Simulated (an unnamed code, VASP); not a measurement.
# Cross-check of AlP between VASP and the unnamed code

One calculation is typed for both programs; each brings its own data sets. How far apart do they land? The cell is taken from a series of runs on this material, whose earlier steps may have relaxed, scaled, displaced or heated it; both programs get it as it stands.

Main program and level: unnamed code; plane waves, with VASP 6.6.1 beside it; PBE.

### Step 1. Starting point

Symmetry: F-43m, No. 216, cubic system. Conventional cell: a = 5.562 Å, b = 5.562 Å, c = 5.562 Å, α = 90.00°, β = 90.00°, γ = 90.00°. Al has 4 P at 2.41 Å nearest. Nearest to P lie 4 Al at 2.41 Å. Farther neighbours are not listed.

### Step 2. VASP: zone-centre phonons, PBE

Second derivatives magnify differences that forces hide, and they need a tight electronic threshold.

Lines of VASP's logs that name or quote its potential files are left out.

Input file INCAR:

```
SYSTEM = AlP
PREC = Accurate
ENCUT = 500
EDIFF = 1E-08
NELM = 120
ISMEAR = 0
SIGMA = 0.01
LREAL = .FALSE.
ALGO = Normal
GGA = PE
NBANDS = 10
LORBIT = 11
LWAVE = .FALSE.
LCHARG = .FALSE.
ISIF = 2
IBRION = 8
LEPSILON = .TRUE.
LASPH = .TRUE.
GGA_COMPAT = .FALSE.
EFERMI = MIDGAP
KPAR = 2
```

Input file POSCAR:

```
AlP
1.0
    0.0000000000      2.7811534778      2.7811534778
    2.7811534778      0.0000000000      2.7811534778
    2.7811534778      2.7811534778      0.0000000000
Al P
1 1
Direct
    0.0000000000      0.0000000000      0.0000000000
    0.2500000000      0.2500000000      0.2500000000
```

Input file KPOINTS:

```
Automatic mesh
0
Gamma
8 8 8
0 0 0
```

PAW data sets: Al and P (PBE family, release 64).

Command:

```
$ mpirun -np 2 vasp_std
```

Numbers of over 12 decimals in the logs are rounded to 6 here.

Output:

```text
[banner, memory and clock lines left out]
running    2 mpi-ranks, on    1 nodes
 distrk:  each k-point on    1 cores,    2 groups
 distr:  one band on    1 cores,    1 groups

 POSCAR found type information on POSCAR AlP
 POSCAR found :  2 types and       2 ions
 LDA part: xc-table for (Slater+PW92), standard interpolation
 POSCAR, INCAR and KPOINTS ok, starting setup
 FFT: planning ... GRIDC
 FFT: planning ... GRID_SOFT
 FFT: planning ... GRID
 WAVECAR not read
 entering main loop
       N       E                     dE             d eps       ncg     rms          rms(c)
DAV:   1     0.112010971466E+02    0.11201E+02   -0.30130E+03   580   0.582E+02
DAV:   2    -0.981924514582E+01   -0.21020E+02   -0.20262E+02   776   0.875E+01
DAV:   3    -0.106914637593E+02   -0.87222E+00   -0.87066E+00   738   0.182E+01
DAV:   4    -0.106995265494E+02   -0.80628E-02   -0.80619E-02   696   0.209E+00
DAV:   5    -0.106996719146E+02   -0.14537E-03   -0.14536E-03   710   0.273E-01    0.429E+00
DAV:   6    -0.104028813936E+02    0.29679E+00   -0.67114E-01   626   0.319E+00    0.269E+00
DAV:   7    -0.103663524915E+02    0.36529E-01   -0.20707E-01   722   0.197E+00    0.138E+00
DAV:   8    -0.103668585208E+02   -0.50603E-03   -0.15099E-02   658   0.639E-01    0.248E-01
DAV:   9    -0.103667861141E+02    0.72407E-04   -0.73289E-04   652   0.157E-01    0.107E-01
DAV:  10    -0.103669760488E+02   -0.18993E-03   -0.31492E-04   638   0.996E-02    0.193E-02
DAV:  11    -0.103669766394E+02   -0.59063E-06   -0.32932E-05   792   0.251E-02    0.736E-03
DAV:  12    -0.103669775466E+02   -0.90721E-06   -0.15974E-06   638   0.846E-03    0.438E-03
DAV:  13    -0.103669779250E+02   -0.37838E-06   -0.73816E-07   650   0.426E-03    0.167E-03
DAV:  14    -0.103669778947E+02    0.30286E-07   -0.21704E-08   704   0.882E-04    0.120E-03
DAV:  15    -0.103669778723E+02    0.22402E-07   -0.37325E-09   368   0.329E-04    0.371E-04
DAV:  16    -0.103669778664E+02    0.58864E-08   -0.94466E-10   304   0.166E-04
   1 F= -.10366978E+02 E0= -.10366978E+02  d E =0.000000E+00
 Linear response reoptimize wavefunctions to high precision
DAV:   1    -0.103669778672E+02   -0.83145E-09   -0.10105E-10   372   0.662E-05
DAV:   2    -0.103669778672E+02    0.24386E-10   -0.13504E-11   302   0.266E-05
 Linear response G [H, r] |phi>, progress :
  Direction:   1
       N       E                     dE             d eps       ncg     rms
RMM:   1    -0.444401211339E+02   -0.44440E+02   -0.31304E+01  1479   0.443E+01
RMM:   2    -0.324962847166E+02    0.11944E+02   -0.42586E+00   956   0.124E+01
RMM:   3    -0.324853267698E+02    0.10958E-01   -0.10611E-01   963   0.220E+00
RMM:   4    -0.324862794650E+02   -0.95270E-03   -0.98786E-04  1007   0.365E-01
RMM:   5    -0.324864438294E+02   -0.16436E-03    0.20527E-04  1003   0.692E-02
RMM:   6    -0.324864726665E+02   -0.28837E-04    0.37133E-05  1028   0.154E-02
RMM:   7    -0.324864763758E+02   -0.37093E-05    0.79651E-06  1035   0.364E-03
RMM:   8    -0.324864770572E+02   -0.68141E-06    0.49903E-06  1106   0.978E-04
RMM:   9    -0.324864771144E+02   -0.57151E-07    0.13330E-05   968   0.305E-04
RMM:  10    -0.324864771431E+02   -0.28795E-07   -0.28140E-06   741   0.135E-04
RMM:  11    -0.324864771320E+02    0.11172E-07    0.42190E-06   547   0.950E-05
RMM:  12    -0.324864771308E+02    0.12164E-08    0.81366E-07   460   0.883E-05
RMM:  13    -0.324864771317E+02   -0.90575E-09    0.14996E-06   373   0.881E-05
RMM:  14    -0.324864771315E+02    0.16483E-09    0.12611E-06   319   0.879E-05
 Linear response G [H, r] |phi>, progress :
  Direction:   2
       N       E                     dE             d eps       ncg     rms
RMM:   1    -0.437908831479E+02   -0.43791E+02   -0.53951E+01  1462   0.429E+01
RMM:   2    -0.334525177444E+02    0.10338E+02   -0.32565E+00   958   0.114E+01
RMM:   3    -0.334636518403E+02   -0.11134E-01   -0.74352E-02   965   0.195E+00
RMM:   4    -0.334649847866E+02   -0.13329E-02   -0.61680E-04  1004   0.332E-01
RMM:   5    -0.334651432918E+02   -0.15851E-03    0.21708E-04  1007   0.636E-02
RMM:   6    -0.334651714575E+02   -0.28166E-04    0.37280E-05  1037   0.141E-02
RMM:   7    -0.334651750603E+02   -0.36028E-05    0.88814E-06  1036   0.334E-03
RMM:   8    -0.334651756542E+02   -0.59391E-06    0.93713E-06  1104   0.877E-04
RMM:   9    -0.334651758413E+02   -0.18710E-06    0.10063E-05   952   0.269E-04
RMM:  10    -0.334651758380E+02    0.32839E-08   -0.26609E-06   711   0.113E-04
RMM:  11    -0.334651758395E+02   -0.15367E-08   -0.70166E-06   547   0.793E-05
RMM:  12    -0.334651758401E+02   -0.55800E-09    0.22326E-06   476   0.724E-05
RMM:  13    -0.334651758389E+02    0.11876E-08    0.12593E-07   381   0.721E-05
RMM:  14    -0.334651758389E+02    0.92300E-11    0.34000E-07   331   0.721E-05
 Linear response G [H, r] |phi>, progress :
  Direction:   3
       N       E                     dE             d eps       ncg     rms
RMM:   1    -0.245925867022E+02   -0.24593E+02    0.13871E+02  1407   0.420E+01
[...]
RMM:   8    -0.208492914241E+02   -0.60082E-08    0.13534E-05  1040   0.109E-03
RMM:   9    -0.208492914152E+02    0.89111E-08    0.90668E-06   946   0.340E-04
RMM:  10    -0.208492913017E+02    0.11348E-06    0.96453E-08   752   0.154E-04
RMM:  11    -0.208492913032E+02   -0.14675E-08   -0.29100E-09   571   0.106E-04
[...]
RMM:   6    -0.971295367109E+00   -0.28090E-03   -0.55717E-05  3240   0.398E-02    0.367E-02
RMM:   7    -0.972709951043E+00   -0.14146E-02   -0.30974E-05  3082   0.338E-02    0.493E-03
RMM:   8    -0.972746098861E+00   -0.36148E-04   -0.89450E-07  3333   0.412E-03    0.815E-04
RMM:   9    -0.972797880487E+00   -0.51782E-04   -0.25388E-07  3155   0.269E-03    0.109E-03
RMM:  10    -0.972795073022E+00    0.28075E-05   -0.32116E-08  3391   0.510E-04    0.284E-04
RMM:  11    -0.972792204469E+00    0.28686E-05    0.43648E-08  3202   0.204E-04    0.458E-05
RMM:  12    -0.972794262440E+00   -0.20580E-05   -0.28757E-07  2490   0.530E-05    0.594E-06
 change of polarisation eV/A/(eV/A) component  1 :     1.766     0.541     0.298
 dielectric tensor                  component  1 :     8.428     2.277     1.251
 Linear response to external field, progress :
  Direction:   2
       N       E                     dE             d eps       ncg     rms          rms(c)
RMM:   1    -0.927310267757E+00   -0.92731E+00   -0.38698E+00  4322   0.337E+00
RMM:   2    -0.957284356015E+00   -0.29974E-01   -0.14519E-02  3096   0.694E-01    0.149E+00
RMM:   3    -0.908721552074E+00    0.48563E-01   -0.43695E-02  3057   0.935E-01    0.796E-01
RMM:   4    -0.943149766476E+00   -0.34428E-01   -0.30845E-02  3129   0.832E-01    0.234E-01
RMM:   5    -0.971011647807E+00   -0.27862E-01   -0.15258E-03  3078   0.250E-01    0.592E-02
RMM:   6    -0.971295790456E+00   -0.28414E-03   -0.55801E-05  3238   0.398E-02    0.366E-02
RMM:   7    -0.972710445539E+00   -0.14147E-02   -0.31014E-05  3079   0.338E-02    0.492E-03
RMM:   8    -0.972746450196E+00   -0.36005E-04   -0.91316E-07  3343   0.411E-03    0.815E-04
RMM:   9    -0.972798032319E+00   -0.51582E-04   -0.27294E-07  3151   0.269E-03    0.109E-03
RMM:  10    -0.972795254566E+00    0.27778E-05   -0.84024E-08  3408   0.509E-04    0.283E-04
RMM:  11    -0.972792407877E+00    0.28467E-05   -0.51543E-08  3198   0.204E-04    0.459E-05
RMM:  12    -0.972794462552E+00   -0.20547E-05   -0.23398E-08  2495   0.528E-05    0.595E-06
 change of polarisation eV/A/(eV/A) component  2 :     0.516     1.766     0.281
 dielectric tensor                  component  2 :     2.171     8.428     1.183
 Linear response to external field, progress :
  Direction:   3
       N       E                     dE             d eps       ncg     rms          rms(c)
RMM:   1    -0.927281936501E+00   -0.92728E+00   -0.38695E+00  4322   0.337E+00
RMM:   2    -0.957284774122E+00   -0.30003E-01   -0.14508E-02  3098   0.693E-01    0.149E+00
RMM:   3    -0.908721240398E+00    0.48564E-01   -0.43701E-02  3056   0.935E-01    0.796E-01
RMM:   4    -0.943149465856E+00   -0.34428E-01   -0.30848E-02  3129   0.832E-01    0.234E-01
RMM:   5    -0.971012441212E+00   -0.27863E-01   -0.15258E-03  3078   0.250E-01    0.592E-02
RMM:   6    -0.971295543043E+00   -0.28310E-03   -0.55680E-05  3241   0.398E-02    0.367E-02
RMM:   7    -0.972710329353E+00   -0.14148E-02   -0.31011E-05  3080   0.338E-02    0.493E-03
RMM:   8    -0.972746347998E+00   -0.36019E-04   -0.89806E-07  3341   0.412E-03    0.815E-04
RMM:   9    -0.972797994878E+00   -0.51647E-04   -0.23975E-07  3156   0.269E-03    0.109E-03
RMM:  10    -0.972795211778E+00    0.27831E-05    0.52139E-08  3404   0.510E-04    0.284E-04
RMM:  11    -0.972792360676E+00    0.28511E-05    0.18814E-07  3209   0.204E-04    0.460E-05
RMM:  12    -0.972794416347E+00   -0.20557E-05    0.30597E-07  2481   0.530E-05    0.595E-06
 change of polarisation eV/A/(eV/A) component  3 :     0.411     0.428     1.766
 dielectric tensor                  component  3 :     1.729     1.800     8.428
 Linear response DOF=           2
 Linear response progress:
  Degree of freedom:   1/  2
       N       E                     dE             d eps       ncg     rms          rms(c)
RMM:   1    -0.701973863515E-02   -0.70197E-02   -0.76780E-05  4595   0.568E-01
RMM:   2    -0.584861325009E-02    0.11711E-02   -0.41921E-04  2960   0.141E-01    0.614E-02
RMM:   3    -0.577431716386E-02    0.74296E-04    0.24520E-06  3098   0.340E-02    0.376E-02
RMM:   4    -0.572407674023E-02    0.50240E-04    0.16796E-05  2952   0.331E-02    0.521E-03
RMM:   5    -0.570954997193E-02    0.14527E-04    0.22188E-06  3137   0.796E-03    0.107E-03
RMM:   6    -0.570509117647E-02    0.44588E-05    0.69791E-07  3189   0.176E-03    0.603E-04
RMM:   7    -0.570295548261E-02    0.21357E-05    0.84487E-07  3112   0.795E-04    0.130E-04
RMM:   8    -0.570278193515E-02    0.17355E-06   -0.13974E-07  3217   0.233E-04    0.417E-05
RMM:   9    -0.570284291711E-02   -0.60982E-07   -0.25293E-08  3217   0.733E-05    0.103E-05
RMM:  10    -0.570282650970E-02    0.16407E-07   -0.28945E-08  3322   0.201E-05    0.469E-06
RMM:  11    -0.570282327832E-02    0.32314E-08    0.36677E-09  3319   0.629E-06    0.773E-07
 first order change of Fermi-energy  -0.89868E+00
 force on displaced ion       1 direction 1 :  -8.949  -0.000  -0.000
 Born effective charge ion    1 direction 1 :   2.258   0.000   0.000
 Linear response progress:
  Degree of freedom:   2/  2
       N       E                     dE             d eps       ncg     rms          rms(c)
RMM:   1    -0.496374460180E-01   -0.49637E-01    0.45814E-02  4445   0.146E+00
RMM:   2    -0.486182043866E-01    0.10192E-02   -0.66321E-04  2964   0.211E-01    0.109E-01
RMM:   3    -0.489452042407E-01   -0.32700E-03   -0.78171E-05  3030   0.559E-02    0.589E-02
RMM:   4    -0.494507652090E-01   -0.50556E-03   -0.75178E-05  3041   0.440E-02    0.137E-02
RMM:   5    -0.494619406058E-01   -0.11175E-04   -0.11358E-06  3147   0.139E-02    0.610E-03
RMM:   6    -0.494613397639E-01    0.60084E-06    0.12045E-07  3238   0.183E-03    0.502E-03
RMM:   7    -0.494618384347E-01   -0.49867E-06   -0.19449E-08  3122   0.156E-03    0.313E-04
RMM:   8    -0.494611767159E-01    0.66172E-06   -0.78505E-09  3276   0.198E-04    0.164E-04
RMM:   9    -0.494609756605E-01    0.20106E-06   -0.49374E-08  3184   0.118E-04    0.496E-05
RMM:  10    -0.494611023730E-01   -0.12671E-06   -0.61871E-08  3367   0.207E-05    0.100E-05
RMM:  11    -0.494611184666E-01   -0.16094E-07   -0.14711E-08  3304   0.105E-05    0.159E-06
RMM:  12    -0.494611146873E-01    0.37793E-08    0.20540E-08  3158   0.527E-06    0.890E-07
 first order change of Fermi-energy   0.89904E+00
 force on displaced ion       2 direction 1 :  -8.951  -0.000  -0.000
 Born effective charge ion    2 direction 1 :  -2.305   0.000   0.000
 Born effective charges drift removed
 Linear response finished
```

Parts of OUTCAR (step 2):

```text
ion  position               nearest neighbor table
   1  0.000  0.000  0.000-   2 2.41   2 2.41   2 2.41   2 2.41
   2  0.250  0.250  0.250-   1 2.41   1 2.41   1 2.41   1 2.41

  LATTYP: Found a face centered cubic cell.
 ALAT       =     5.5623069556

 Subroutine GETGRP returns: Found 24 space group operations
 (whereof 24 operations were pure point group operations)

The static configuration has the point symmetry T_d .

 Found     29 irreducible k-points:

   k-points           NKPTS =     29   k-points in BZ     NKDIM =     29   number of bands    NBANDS=     10

   dimension x,y,z NGX =    30 NGY =   30 NGZ =   30
   dimension x,y,z NGXF=    60 NGYF=   60 NGZF=   60

   ENCUT  =  500.0 eV  36.75 Ry    6.06 a.u.   7.17  7.17  7.17*2*pi/ulx,y,z

   NELECT =       8.0000    total number of electrons

 k-points in reciprocal lattice and weights: Automatic mesh
   0.00000000  0.00000000  0.00000000       0.002
   0.12500000  0.00000000  0.00000000       0.016
   0.25000000  0.00000000  0.00000000       0.016
   0.37500000  0.00000000  0.00000000       0.016
   0.50000000  0.00000000  0.00000000       0.008
   0.12500000  0.12500000  0.00000000       0.012
   0.25000000  0.12500000  0.00000000       0.047
   0.37500000  0.12500000  0.00000000       0.047
   0.50000000  0.12500000  0.00000000       0.047
[...]
-0.37500000  0.50000000  0.12500000       0.023
  -0.25000000  0.50000000  0.25000000       0.012

 average (electrostatic) potential at core
       1 -75.6657       2 -83.1086

  Total       -0.6402960     -0.6402960     -0.6402960      0.0000000      0.0000000      0.0000000
  in kB      -23.8444045    -23.8444045    -23.8444045      0.0000000      0.0000000      0.0000000
  external PRESSURE =     -23.8444045 kB  Pullay stress =       0.0000000 kB

  energy-cutoff  :      500.00
  volume of cell :       43.02
      direct lattice vectors                 reciprocal lattice vectors
     0.000000000  2.781153478  2.781153478    -0.179781520  0.179781520  0.179781520
     2.781153478  0.000000000  2.781153478     0.179781520 -0.179781520  0.179781520
     2.781153478  2.781153478  0.000000000     0.179781520  0.179781520 -0.179781520

 POSITION                                       TOTAL-FORCE (eV/Angst)
 -----------------------------------------------------------------------------------
      0.00000      0.00000      0.00000         0.000000      0.000000      0.000000
      1.39058      1.39058      1.39058        -0.000000     -0.000000     -0.000000
 -----------------------------------------------------------------------------------
    total drift:                               -0.000000     -0.000000     -0.000000

 MACROSCOPIC STATIC DIELECTRIC TENSOR (including local field effects in DFT)
 ------------------------------------------------------
           8.428103     0.000000     0.000000
          -0.000000     8.428103     0.000000
           0.000000     0.000000     8.428103
 ------------------------------------------------------

 PIEZOELECTRIC TENSOR (including local field effects)  for field in x, y, z        (C/m^2)
          XX          YY          ZZ          XY          YZ          ZX
  --------------------------------------------------------------------------------
  x     0.00000    -0.00000    -0.00000     0.00000    -0.69037    -0.00000
  y     0.00000    -0.00000     0.00000     0.00000    -0.00000    -0.69037
  z    -0.00000    -0.00000     0.00000    -0.69037     0.00000     0.00000

 BORN EFFECTIVE CHARGES (including local field effects) (in |e|, cummulative output)
 ---------------------------------------------------------------------------------
 ion    1
    1     2.27985    -0.00000     0.00000
    2    -0.00000     2.27985     0.00000
    3     0.00000    -0.00000     2.27985
 ion    2
    1    -2.27985     0.00000    -0.00000
    2     0.00000    -2.27985    -0.00000
    3     0.00000     0.00000    -2.27985

 Eigenvectors and eigenvalues of the dynamical matrix
 ----------------------------------------------------

   1 f  =   12.316379 THz    77.386093 2PiTHz  410.830189 cm-1    50.936429 meV
             X         Y         Z           dx          dy          dz
      0.000000  0.000000  0.000000     0.000000    0.731028    0.000000
      1.390577  1.390577  1.390577     0.000000   -0.682347    0.000000

   2 f  =   12.316379 THz    77.386093 2PiTHz  410.830189 cm-1    50.936429 meV
             X         Y         Z           dx          dy          dz
      0.000000  0.000000  0.000000     0.731028    0.000000    0.000000
      1.390577  1.390577  1.390577    -0.682347    0.000000    0.000000

   3 f  =   12.316379 THz    77.386093 2PiTHz  410.830189 cm-1    50.936429 meV
             X         Y         Z           dx          dy          dz
      0.000000  0.000000  0.000000     0.000000    0.000000    0.731028
      1.390577  1.390577  1.390577     0.000000    0.000000   -0.682347

   4 f/i=    0.000580 THz     0.003641 2PiTHz    0.019331 cm-1     0.002397 meV
             X         Y         Z           dx          dy          dz
      0.000000  0.000000  0.000000    -0.682347    0.000000    0.000000
      1.390577  1.390577  1.390577    -0.731028    0.000000    0.000000

   5 f/i=    0.000580 THz     0.003641 2PiTHz    0.019331 cm-1     0.002397 meV
             X         Y         Z           dx          dy          dz
      0.000000  0.000000  0.000000     0.000000   -0.682347    0.000000
      1.390577  1.390577  1.390577     0.000000   -0.731028    0.000000

   6 f/i=    0.000580 THz     0.003641 2PiTHz    0.019331 cm-1     0.002397 meV
             X         Y         Z           dx          dy          dz
      0.000000  0.000000  0.000000     0.000000    0.000000   -0.682347
      1.390577  1.390577  1.390577     0.000000    0.000000   -0.731028

 MACROSCOPIC STATIC DIELECTRIC TENSOR IONIC CONTRIBUTION
 ------------------------------------------------------
           2.442546     0.000000     0.000000
           0.000000     2.442546     0.000000
           0.000000     0.000000     2.442546
 ------------------------------------------------------

 ELASTIC MODULI CONTR FROM IONIC RELAXATION (kBar)
 Direction    XX          YY          ZZ          XY          YZ          ZX
 --------------------------------------------------------------------------------
 XX          -0.0000      0.0000      0.0000      0.0000     -0.0000      0.0000
 YY           0.0000     -0.0000     -0.0000      0.0000      0.0000      0.0000
 ZZ           0.0000     -0.0000     -0.0000     -0.0000      0.0000      0.0000
 XY           0.0000      0.0000     -0.0000   -162.0418     -0.0000     -0.0000
 YZ          -0.0000      0.0000      0.0000     -0.0000   -162.0418     -0.0000
 ZX           0.0000      0.0000      0.0000     -0.0000     -0.0000   -162.0418
 --------------------------------------------------------------------------------

 PIEZOELECTRIC TENSOR IONIC CONTR  for field in x, y, z        (C/m^2)
          XX          YY          ZZ          XY          YZ          ZX
  --------------------------------------------------------------------------------
  x     0.00000    -0.00000    -0.00000     0.00000     0.59198     0.00000
  y    -0.00000    -0.00000    -0.00000     0.00000     0.00000     0.59198
  z    -0.00000    -0.00000     0.00000     0.59198     0.00000     0.00000
```

[end of part 1 of 2]

[Lines on the potential files, build, host, timing and source positions are cut from VASP's logs without a mark.]

[Logs are printed without paths, hosts, clocks, repeated set-up lines and the standing remarks that a program may print on its own settings, such as how far it seeks lower states.]

[Hosts, paths, dates, database ids (printed as entryN), source tags and the programs' standing remarks are cut or masked in the printed files.]

[VASP runs that did not converge can be left out without a line of their own.]
